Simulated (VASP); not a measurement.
# A VASP study of Lanthanum (r2SCAN): structure first, properties next

How well does r2SCAN reproduce what experiment finds for Lanthanum? The cell is relaxed first, and properties follow on it. The steps: relaxing cell and atoms (r2SCAN), single point with fields (r2SCAN), band structure (r2SCAN), total and projected DOS (r2SCAN), volume scan with r2SCAN, fit for r2SCAN and band structure (r2SCAN), changed input. The start is a cell from a database of measured crystal structures.

Program: VASP 6.6.1. Level of theory: r2SCAN; plane waves and PAW (La). Results are calculated unless marked as measured.

Experimental background.

“In situ and real-time monitoring of structure formation during non-reactive sputter deposition of lanthanum and reactive sputter deposition of lanthanum nitride” (2018, pmc:6068614) quotes from earlier work for La, double hexagonal close-packed (alpha) (bulk, database entry from earlier experiment): lattice constant a (a of alpha-La) 3.772 Å [literature value from ICSD entry (Beaudry & Palmer 1974)].

Report form: the programs' logs are mostly left out.

**1. Set-up**

Before any relaxation, the start is as follows. Symmetry: P6_3/mmc, No. 194, hexagonal system. Conventional cell: a = 3.770 Å, b = 3.770 Å, c = 12.159 Å, α = 90.00°, β = 90.00°, γ = 120.00°. Nearest to La lie 12 La at 3.74 to 3.77 Å. Nearest to La lie 12 La at 3.74 to 3.77 Å.

As a file:

```cif
data_structure
_symmetry_space_group_name_H-M 'P 1'
_symmetry_Int_Tables_number 1
_cell_length_a 3.7700
_cell_length_b 3.7700
_cell_length_c 12.1590
_cell_angle_alpha 90.000
_cell_angle_beta 90.000
_cell_angle_gamma 120.000
_cell_volume 149.66
loop_
_atom_site_label
_atom_site_type_symbol
_atom_site_fract_x
_atom_site_fract_y
_atom_site_fract_z
_atom_site_occupancy
La1 La 0.00000 0.00000 0.00000 1
La2 La 0.00000 0.00000 0.50000 1
La3 La 0.33333 0.66667 0.75000 1
La4 La 0.66667 0.33333 0.25000 1
```

**2. Relaxing cell and atoms (r2SCAN)**

Properties are meant for the cell that this level of theory prefers, so cell and atoms are relaxed first (ISIF = 3) until forces and stress are small; EDIFFG sets the threshold. r2SCAN adds the kinetic-energy density, costs more than a GGA and is run with LASPH.

The input, INCAR:

```
SYSTEM = La
PREC = Accurate
ENCUT = 400
EDIFF = 1E-06
NELM = 100
ISMEAR = 1
SIGMA = 0.2
LREAL = .FALSE.
ALGO = Normal
METAGGA = R2SCAN
LASPH = .TRUE.
NBANDS = 28
LORBIT = 11
LWAVE = .FALSE.
LCHARG = .FALSE.
KPAR = 4
IBRION = 2
NSW = 60
ISIF = 3
EDIFFG = -0.01
```

The input, POSCAR:

```
La
1.0
    3.7700000000      0.0000000000      0.0000000000
   -1.8850000000      3.2649157723      0.0000000000
    0.0000000000      0.0000000000     12.1590000000
La
4
Direct
    0.0000000000      0.0000000000      0.0000000000
    0.0000000000      0.0000000000      0.5000000000
    0.3333333333      0.6666666667      0.7500000000
    0.6666666667      0.3333333333      0.2500000000
```

The input, KPOINTS:

```
Automatic mesh
0
Gamma
7 7 2
0 0 0
```

Potentials, in the order of the species: La (PBE family, release 64).

Started as:

```
$ mpirun -np 4 vasp_std
```

Run time: 1.8 min. Hardware: 4 MPI ranks of Intel Xeon Platinum 8488C (Sapphire Rapids), shared host; peak memory 1 GiB; 6.9 min of CPU time.

The k-mesh is coarse for a metal. The PAW data sets were made with PBE, which is usual practice but a small mismatch for other functionals. The run keeps the 24 symmetry operations of its start, so it cannot find a distortion of lower symmetry.

Relaxation path:

| step | energy less that of the first step (eV) | largest force (eV/Å) | pressure (GPa) | volume (Å³) |
| --- | --- | --- | --- | --- |
| 1 | 0.0000 | 0.0000 | -0.22 | 149.66 |
| 2 | -0.0009 | 0.0000 | -0.04 | 148.56 |
| 3 | -0.0010 | 0.0000 | 0.01 | 148.28 |

| conventional cell, symmetrised | before | after | change |
| --- | --- | --- | --- |
| a (Å) | 3.770 | 3.757 | -0.3 % |
| b (Å) | 3.770 | 3.757 | -0.3 % |
| c (Å) | 12.159 | 12.130 | -0.2 % |
| volume (Å³/atom) | 37.42 | 37.07 | -0.9 % |

The relaxed structure:

```xyz
4
Lattice="3.7570 0.0000 0.0000 -1.8785 3.2537 0.0000 0.0000 0.0000 12.1302" Properties=species:S:1:pos:R:3 pbc="T T T"
La    0.0000    0.0000    0.0000
La    0.0000    0.0000    6.0651
La    0.0000    2.1691    9.0977
La    1.8785    1.0846    3.0326
```

Numbers from this step:

| Quantity | Value |
| --- | --- |
| electrons | 44 |
| bands | 28 |
| irreducible k points | 16 |
| symmetry operations | 24 |
| free energy (TOTEN) | -119.0069 eV |
| energy at zero smearing | -119.0094 eV |
| Fermi energy | 7.964 eV |
| pressure | 0.005440 GPa |
| metallic | yes |
| SCF cycles over all ionic steps | 32 |

It ends with forces that vanish by symmetry and a pressure of 0.01 GPa. The volume lies -0.9 % from that of the database's start, which holds the thermal and zero-point expansion of its experiment.

**3. Single point with fields (r2SCAN)**

A single point on the relaxed cell gives a clean self-consistent state, with density, ELF and potential written out.

INCAR, as its differences from that of step 2:

```diff
@@ -14,7 +14,5 @@
 LWAVE = .FALSE.
-LCHARG = .FALSE.
-KPAR = 4
-IBRION = 2
-NSW = 60
-ISIF = 3
-EDIFFG = -0.01
+LCHARG = .TRUE.
+ISIF = 2
+LELF = .TRUE.
+LVHAR = .TRUE.
```

The input, POSCAR:

```
La
1.0
    3.7570110551      0.0000000000      0.0000000000
   -1.8785055275      3.2536670160      0.0000000000
    0.0000000000      0.0000000000     12.1302474925
La
4
Direct
    0.0000000000      0.0000000000      0.0000000000
    0.0000000000      0.0000000000      0.5000000000
    0.3333333333      0.6666666667      0.7500000000
    0.6666666667      0.3333333333      0.2500000000
```

KPOINTS is that of step 2.

Started as:

```
$ mpirun -np 4 vasp_std
```

Elapsed: 44 s, on 4 MPI ranks; peak memory 0.64 GiB.

Numbers from this step:

```yaml
electronic_steps: 14
free_energy_toten: -119.0068 eV
energy_at_zero_smearing: -119.0093 eV
pressure: 0.004856 GPa
```

Valence electrons inside each PAW sphere by angular momentum. Sphere charges, by row:

| atom | s (e) | p (e) | d (e) | f (e) | tot (e) |
| --- | --- | --- | --- | --- | --- |
| La1 | 2.042 | 5.569 | 0.892 | 0.078 | 8.581 |
| La2 | 2.042 | 5.569 | 0.892 | 0.078 | 8.581 |
| La3 | 2.043 | 5.576 | 0.885 | 0.069 | 8.574 |
| La4 | 2.043 | 5.576 | 0.885 | 0.069 | 8.574 |

Valence density in the ac plane at fractional y = 0.000, with atoms of La within 0.2 Å of it. It is the smooth field of the valence electrons, not physical close to the nuclei.

Ten even steps from '0' (0.1 e/Å³) to '9' (1.6 e/Å³), each cell a mean:
```
58962000003797
76420000000256
10000000000000
00000000000000
00000011100000
00000122210000
00000122210000
00000000000000
00000000000000
22100000000012
98731000001479
15973000013894
58962000003797
76420000000246
10000000000001
00000000000000
00000011100000
00000122210000
00000122210000
00000000000000
00000000000000
22100000000012
98731000001479
15972000013894
```
Columns run along a (3.8 Å), rows up along c (12.1 Å). Atoms in or near the plane, at fractional coordinates: La at (0.00, 0.00), La at (0.00, 0.50).

Electrostatic potential energy in the ac plane at fractional y = 0.000, with atoms of La within 0.2 Å of it. With pseudopotentials it is smooth inside the atoms' cores, unlike the true potential.

Ten even steps from '_' (-102 eV) to '@' (2 eV), each cell a mean:
```
__..--##%%@@@@@@@@@@%%**::__
++**##%%@@@@@@@@@@@@@@%%##**
@@@@@@@@@@@@@@@@@@@@@@@@@@@@
@@@@@@@@@@@@@@@@@@@@@@@@@@@@
@@@@@@@@@@@@@@@@@@@@@@@@@@@@
@@@@@@@@@@%%%%%%%%@@@@@@@@@@
@@@@@@@@@@@@%%%%%%@@@@@@@@@@
@@@@@@@@@@@@@@@@@@@@@@@@@@@@
@@@@@@@@@@@@@@@@@@@@@@@@@@@@
%%%%@@@@@@@@@@@@@@@@@@@@%%%%
--==**%%@@@@@@@@@@@@@@##++==
____::**%%@@@@@@@@@@%%++..__
__..--**%%@@@@@@@@@@%%++::__
****##%%@@@@@@@@@@@@@@%%##**
@@@@@@@@@@@@@@@@@@@@@@@@@@@@
@@@@@@@@@@@@@@@@@@@@@@@@@@@@
@@@@@@@@@@@@@@@@@@@@@@@@@@@@
@@@@@@@@@@%%%%%%%%@@@@@@@@@@
@@@@@@@@@@@@%%%%%%@@@@@@@@@@
@@@@@@@@@@@@@@@@@@@@@@@@@@@@
@@@@@@@@@@@@@@@@@@@@@@@@@@@@
%%%%@@@@@@@@@@@@@@@@@@@@@@%%
--==**%%@@@@@@@@@@@@%%##++--
____::**%%@@@@@@@@@@%%++..__
```
Columns run along a (3.8 Å; values clipped at the 3rd and 97th percentile), rows up along c (12.1 Å). Atoms in or near the plane, at fractional coordinates: La at (0.00, 0.00), La at (0.00, 0.50).

ELF in the ac plane at fractional y = 0.000, with atoms of La within 0.2 Å of it. It is the smooth field of the valence electrons, not physical close to the nuclei.

Ten even steps from '_' (0.12) to '@' (0.84), each cell a mean:
```
**%%@@@@++..______::**@@@@%%
@@@@##==..__..::..__::**%%@@
--::..____..::::::..____..::
----::..______________..::--
**++::____..------..__..--++
++==::__::==**##**--....::++
**==::__..--++**++--....::++
++==::______..::..____..--++
......______......______....
**++--..__..::--::____::==++
@@@@@@##--____..__..==%%@@@@
==##@@@@**..______::##@@@@**
**%%@@@@++..______::**@@@@%%
@@@@##==..__..::..__::++%%@@
--::..____..::::::..____..::
----::..______________..::--
**++::____..------..__..--++
++==::__::==**##**--....::==
**==::__..--++**++--....::++
++==::______..::..____..--++
::....______......______....
++++--..__..::--::____..--++
@@@@@@##--____..__..==%%@@@@
==##@@@@**..______::##@@@@**
```
Columns run along a (3.8 Å), rows up along c (12.1 Å). Atoms in or near the plane, at fractional coordinates: La at (0.00, 0.00), La at (0.00, 0.50).

In this run the pressure is 0.00 GPa, small enough to go on.

**4. Band structure (r2SCAN)**

The mesh alone shows little of the dispersion and can miss band extrema, so KPOINTS_OPT adds a path through the symmetry points after the self-consistent cycle.

The input, INCAR:

```
SYSTEM = La
PREC = Accurate
ENCUT = 400
EDIFF = 1E-06
NELM = 100
ISMEAR = 1
SIGMA = 0.2
LREAL = .FALSE.
ALGO = Normal
METAGGA = R2SCAN
LASPH = .TRUE.
NBANDS = 36
LORBIT = 11
LWAVE = .FALSE.
LCHARG = .FALSE.
KPAR = 4
```

POSCAR is that of step 3.

KPOINTS is that of step 3.

The input, KPOINTS_OPT:

```
Line mode
16
Line-mode
Reciprocal
  0.00000000   0.00000000   0.00000000 GAMMA
  0.50000000   0.00000000   0.00000000 M

  0.50000000   0.00000000   0.00000000 M
  0.33333333   0.33333333   0.00000000 K

  0.33333333   0.33333333   0.00000000 K
  0.00000000   0.00000000   0.00000000 GAMMA

  0.00000000   0.00000000   0.00000000 GAMMA
  0.00000000   0.00000000   0.50000000 A

  0.00000000   0.00000000   0.50000000 A
  0.50000000   0.00000000   0.50000000 L

  0.50000000   0.00000000   0.50000000 L
  0.33333333   0.33333333   0.50000000 H

  0.33333333   0.33333333   0.50000000 H
  0.00000000   0.00000000   0.50000000 A

  0.50000000   0.00000000   0.50000000 L
  0.50000000   0.00000000   0.00000000 M

  0.33333333   0.33333333   0.00000000 K
  0.33333333   0.33333333   0.50000000 H
```

Started as:

```
$ mpirun -np 4 vasp_std
```

Wall time 7.4 min (4 MPI ranks); peak memory 1.2 GiB.

Spin-orbit coupling is off here; with elements this heavy it splits and shifts levels by tenths of an eV or more.

Numbers from this step:

```yaml
electronic_steps: 16
bands: 36
pressure: 0.003946 GPa
```

The electronic bands at the labelled points (eV, zero at the Fermi level; # counts the bands kept):

| point | #3 | #4 | #5 | #6 | #7 | #8 | #9 | #10 |
| --- | --- | --- | --- | --- | --- | --- | --- | --- |
| Γ | -1.89 | -1.78 | 0.56 | 0.71 | 1.43 | 1.43 | 1.51 | 1.51 |
| 0.47 of the way | -1.19 | -0.80 | -0.27 | -0.05 | 0.20 | 0.26 | 0.85 | 0.96 |
| M | -1.59 | -1.08 | -0.68 | -0.27 | -0.22 | 0.53 | 1.08 | 1.38 |
| 0.53 of the way | -0.92 | -0.52 | -0.36 | -0.07 | -0.02 | 0.01 | 0.46 | 0.99 |
| K | -0.57 | -0.49 | -0.49 | 0.03 | 0.17 | 0.17 | 0.99 | 0.99 |
| 0.47 of the way | -1.00 | -0.51 | -0.44 | -0.32 | 0.17 | 0.36 | 0.43 | 0.45 |
| Γ | -1.89 | -1.78 | 0.56 | 0.71 | 1.43 | 1.43 | 1.51 | 1.51 |
| 0.47 of the way | -1.76 | -1.70 | 0.65 | 0.91 | 1.28 | 1.45 | 1.45 | 1.52 |
| A | -1.70 | -1.70 | 0.94 | 0.94 | 1.37 | 1.37 | 1.50 | 1.50 |
| 0.53 of the way | -0.96 | -0.96 | -0.30 | -0.30 | 0.39 | 0.39 | 0.94 | 0.94 |
| L | -1.40 | -1.40 | -1.10 | -1.10 | 0.76 | 0.76 | 1.44 | 1.44 |
| 0.53 of the way | -0.84 | -0.84 | -0.68 | -0.68 | 0.40 | 0.40 | 0.97 | 0.97 |
| H | -0.29 | -0.29 | -0.04 | -0.04 | -0.01 | -0.01 | 0.96 | 0.96 |
| 0.53 of the way | -0.52 | -0.52 | -0.40 | -0.40 | 0.19 | 0.19 | 0.57 | 0.57 |
| A | -1.70 | -1.70 | 0.94 | 0.94 | 1.37 | 1.37 | 1.50 | 1.50 |
| jump to L | -1.40 | -1.40 | -1.10 | -1.10 | 0.76 | 0.76 | 1.44 | 1.44 |
| 0.47 of the way | -1.52 | -1.22 | -0.89 | -0.85 | 0.47 | 0.56 | 1.46 | 1.46 |
| M | -1.59 | -1.08 | -0.68 | -0.27 | -0.22 | 0.53 | 1.08 | 1.38 |
| jump to K | -0.57 | -0.49 | -0.49 | 0.03 | 0.17 | 0.17 | 0.99 | 0.99 |
| 0.47 of the way | -0.51 | -0.32 | -0.32 | -0.06 | 0.13 | 0.13 | 0.98 | 0.99 |
| H | -0.29 | -0.29 | -0.04 | -0.04 | -0.01 | -0.01 | 0.96 | 0.96 |

There is no gap at this level.

**5. Total and projected DOS (r2SCAN)**

Here the states are counted by energy and projected on the atoms. The mesh is finer than in the run before.

INCAR, as its differences from that of step 4:

```diff
@@ -5,3 +5,3 @@
 NELM = 100
-ISMEAR = 1
+ISMEAR = -5
 SIGMA = 0.2
@@ -16 +16,2 @@
 KPAR = 4
+NEDOS = 2001
```

POSCAR is that of step 4.

The input, KPOINTS:

```
Automatic mesh
0
Gamma
10 10 3
0 0 0
```

Started as:

```
$ mpirun -np 4 vasp_std
```

The job ended after 1.7 min (4 MPI ranks; peak memory 1.1 GiB; 6.6 min of CPU time).

With tetrahedra the forces and stress of a metal are not exact derivatives of the energy.

This step gave:

```yaml
irreducible_k_points: 28
free_energy_toten: -118.9664 eV
fermi_energy: 8.041 eV
pressure: 0.3313 GPa
dos_at_the_fermi_level: 8.871 states/eV/cell
```

The density of states has structure finer than the step of the table below, so its rows give means over 0.5 eV, whole bins alone (the curve runs from -12.0 to 1.02 eV). Peaks (eV: height): total -1.22: 9.43, -0.80: 8.27, -0.43: 7.28, 0.11: 9.24, 0.83: 10.2; La d -1.22: 2.80, -0.80: 2.80, -0.43: 2.57, 0.11: 3.03, 0.83: 3.07; La f 0.11: 0.872, 0.83: 1.88.

States under -12.0 eV and over 1.0 eV are left out. The density of states by energy, zero at the Fermi level; means over each step; values in states/eV/cell:

| energy (eV) | total | La d | La f |
| --- | --- | --- | --- |
| -4.0 | 0 | 0 | 0 |
| -3.5 | 0.00371 | 0 | 0 |
| -3.0 | 0.229 | 6.9e-4 | 0 |
| -2.5 | 0.439 | 0.00788 | 3.0e-5 |
| -2.0 | 1.71 | 0.302 | 0.00743 |
| -1.5 | 6.51 | 1.74 | 0.0741 |
| -1.0 | 7.15 | 2.27 | 0.160 |
| -0.5 | 5.90 | 2.09 | 0.239 |
| 0.0 | 6.00 | 1.98 | 0.502 |
| 0.5 | 6.14 | 1.98 | 0.882 |

The finer mesh and the other smearing move the Fermi level by +0.08 eV from the 7×7×2 run, one measure of the sampling error in the zero of the bands above. Of the states within 0.3 eV of the Fermi level, the largest shares in the PAW spheres are La d 33 % and La f 9 %. The rest lies in smaller channels or between the spheres.

**6. Volume scan with r2SCAN**

An equation of state needs energies on both sides of the minimum, all on one mesh and cutoff.

The input, INCAR:

```
SYSTEM = La
PREC = Accurate
ENCUT = 400
EDIFF = 1E-06
NELM = 100
ISMEAR = 1
SIGMA = 0.2
LREAL = .FALSE.
ALGO = Normal
METAGGA = R2SCAN
LASPH = .TRUE.
NBANDS = 28
LORBIT = 11
LWAVE = .FALSE.
LCHARG = .FALSE.
KPAR = 4
ISIF = 2
```

The input, POSCAR:

```
La
1.0
    3.6803158399      0.0000000000      0.0000000000
   -1.8401579199      3.1872470113      0.0000000000
    0.0000000000      0.0000000000     11.8826219389
La
4
Direct
    0.0000000000      0.0000000000      0.0000000000
    0.0000000000      0.0000000000      0.5000000000
    0.3333333333      0.6666666667      0.7500000000
    0.6666666667      0.3333333333      0.2500000000
```

The input, KPOINTS:

```
Automatic mesh
0
Gamma
7 7 2
0 0 0
```

Started as:

```
$ mpirun -np 4 vasp_std
```

Wall time 35 s (4 MPI ranks); peak memory 0.92 GiB; 2 min of CPU time.

The scan keeps the cell's shape and the fractional positions fixed.

This step gave:

```
electronic steps        : 14
bands                   : 28
irreducible k points    : 16
free energy (TOTEN)     : -118.9608 eV
energy at zero smearing : -118.9617 eV
Fermi energy            : 8.597 eV
pressure                : 1.690 GPa
```

The pressure here is 1.69 GPa.

**7. Volume scan with r2SCAN (run 2)**

INCAR is that of step 6.

The input, POSCAR:

```
La
1.0
    3.7062344110      0.0000000000      0.0000000000
   -1.8531172054      3.2096931523      0.0000000000
    0.0000000000      0.0000000000     11.9663051322
La
4
Direct
    0.0000000000      0.0000000000      0.0000000000
    0.0000000000      0.0000000000      0.5000000000
    0.3333333333      0.6666666667      0.7500000000
    0.6666666667      0.3333333333      0.2500000000
```

KPOINTS is that of step 6.

Started as:

```
$ mpirun -np 4 vasp_std
```

Wall time 41 s (4 MPI ranks); peak memory 0.91 GiB; 2.4 min of CPU time.

Numbers from this step:

```yaml
electronic_steps: 15
free_energy_toten: -118.9866 eV
energy_at_zero_smearing: -118.9881 eV
fermi_energy: 8.377 eV
pressure: 1.078 GPa
```

The pressure falls from 1.69 to 1.08 GPa.

The run ends at a pressure of 1.08 GPa.

**8. Volume scan with r2SCAN (run 3)**

INCAR is that of step 7.

The input, POSCAR:

```
La
1.0
    3.7317954560      0.0000000000      0.0000000000
   -1.8658977280      3.2318296666      0.0000000000
    0.0000000000      0.0000000000     12.0488339825
La
4
Direct
    0.0000000000      0.0000000000      0.0000000000
    0.0000000000      0.0000000000      0.5000000000
    0.3333333333      0.6666666667      0.7500000000
    0.6666666667      0.3333333333      0.2500000000
```

KPOINTS is that of step 7.

Started as:

```
$ mpirun -np 4 vasp_std
```

Elapsed: 36 s, on 4 MPI ranks; peak memory 0.93 GiB.

The pressure falls from 1.08 to 0.52 GPa.

The run ends at a pressure of 0.52 GPa.

**9. Volume scan with r2SCAN (run 4)**

INCAR is that of step 8.

The input, POSCAR:

```
La
1.0
    3.7570110551      0.0000000000      0.0000000000
   -1.8785055275      3.2536670160      0.0000000000
    0.0000000000      0.0000000000     12.1302474925
La
4
Direct
    0.0000000000      0.0000000000      0.0000000000
    0.0000000000      0.0000000000      0.5000000000
    0.3333333333      0.6666666667      0.7500000000
    0.6666666667      0.3333333333      0.2500000000
```

KPOINTS is that of step 8.

Started as:

```
$ mpirun -np 4 vasp_std
```

Run time: 54 s. Hardware: 4 MPI ranks; peak memory 1 GiB.

The pressure falls from 0.52 to 0.00 GPa.

The run ends at a pressure of 0.00 GPa.

**10. Volume scan with r2SCAN (run 5)**

INCAR is that of step 9.

The input, POSCAR:

```
La
1.0
    3.7818926481      0.0000000000      0.0000000000
   -1.8909463240      3.2752151077      0.0000000000
    0.0000000000      0.0000000000     12.2105825985
La
4
Direct
    0.0000000000      0.0000000000      0.0000000000
    0.0000000000      0.0000000000      0.5000000000
    0.3333333333      0.6666666667      0.7500000000
    0.6666666667      0.3333333333      0.2500000000
```

KPOINTS is that of step 9.

Started as:

```
$ mpirun -np 4 vasp_std
```

The job ended after 66 s (4 MPI ranks; peak memory 1 GiB; 4 min of CPU time).

The pressure falls from 0.00 to -0.46 GPa.

The run ends at a pressure of -0.46 GPa.

(Continued in part 2 of 2.)

[Lines on the potential files, build, host, timing and source positions are cut from VASP's logs without a mark.]

[Logs are printed without paths, hosts, clocks, repeated set-up lines and the standing remarks that a program may print on its own settings, such as how far it seeks lower states.]

[Hosts, paths, dates, database ids (printed as entryN), source tags and the programs' standing remarks are cut or masked in the printed files.]

[A measured line is paired with the nearest computed mode of its activity, which favours agreement.]

[In band tables of VASP the shares of atoms and orbitals are scaled to a sum of 1 inside the atoms' spheres.]
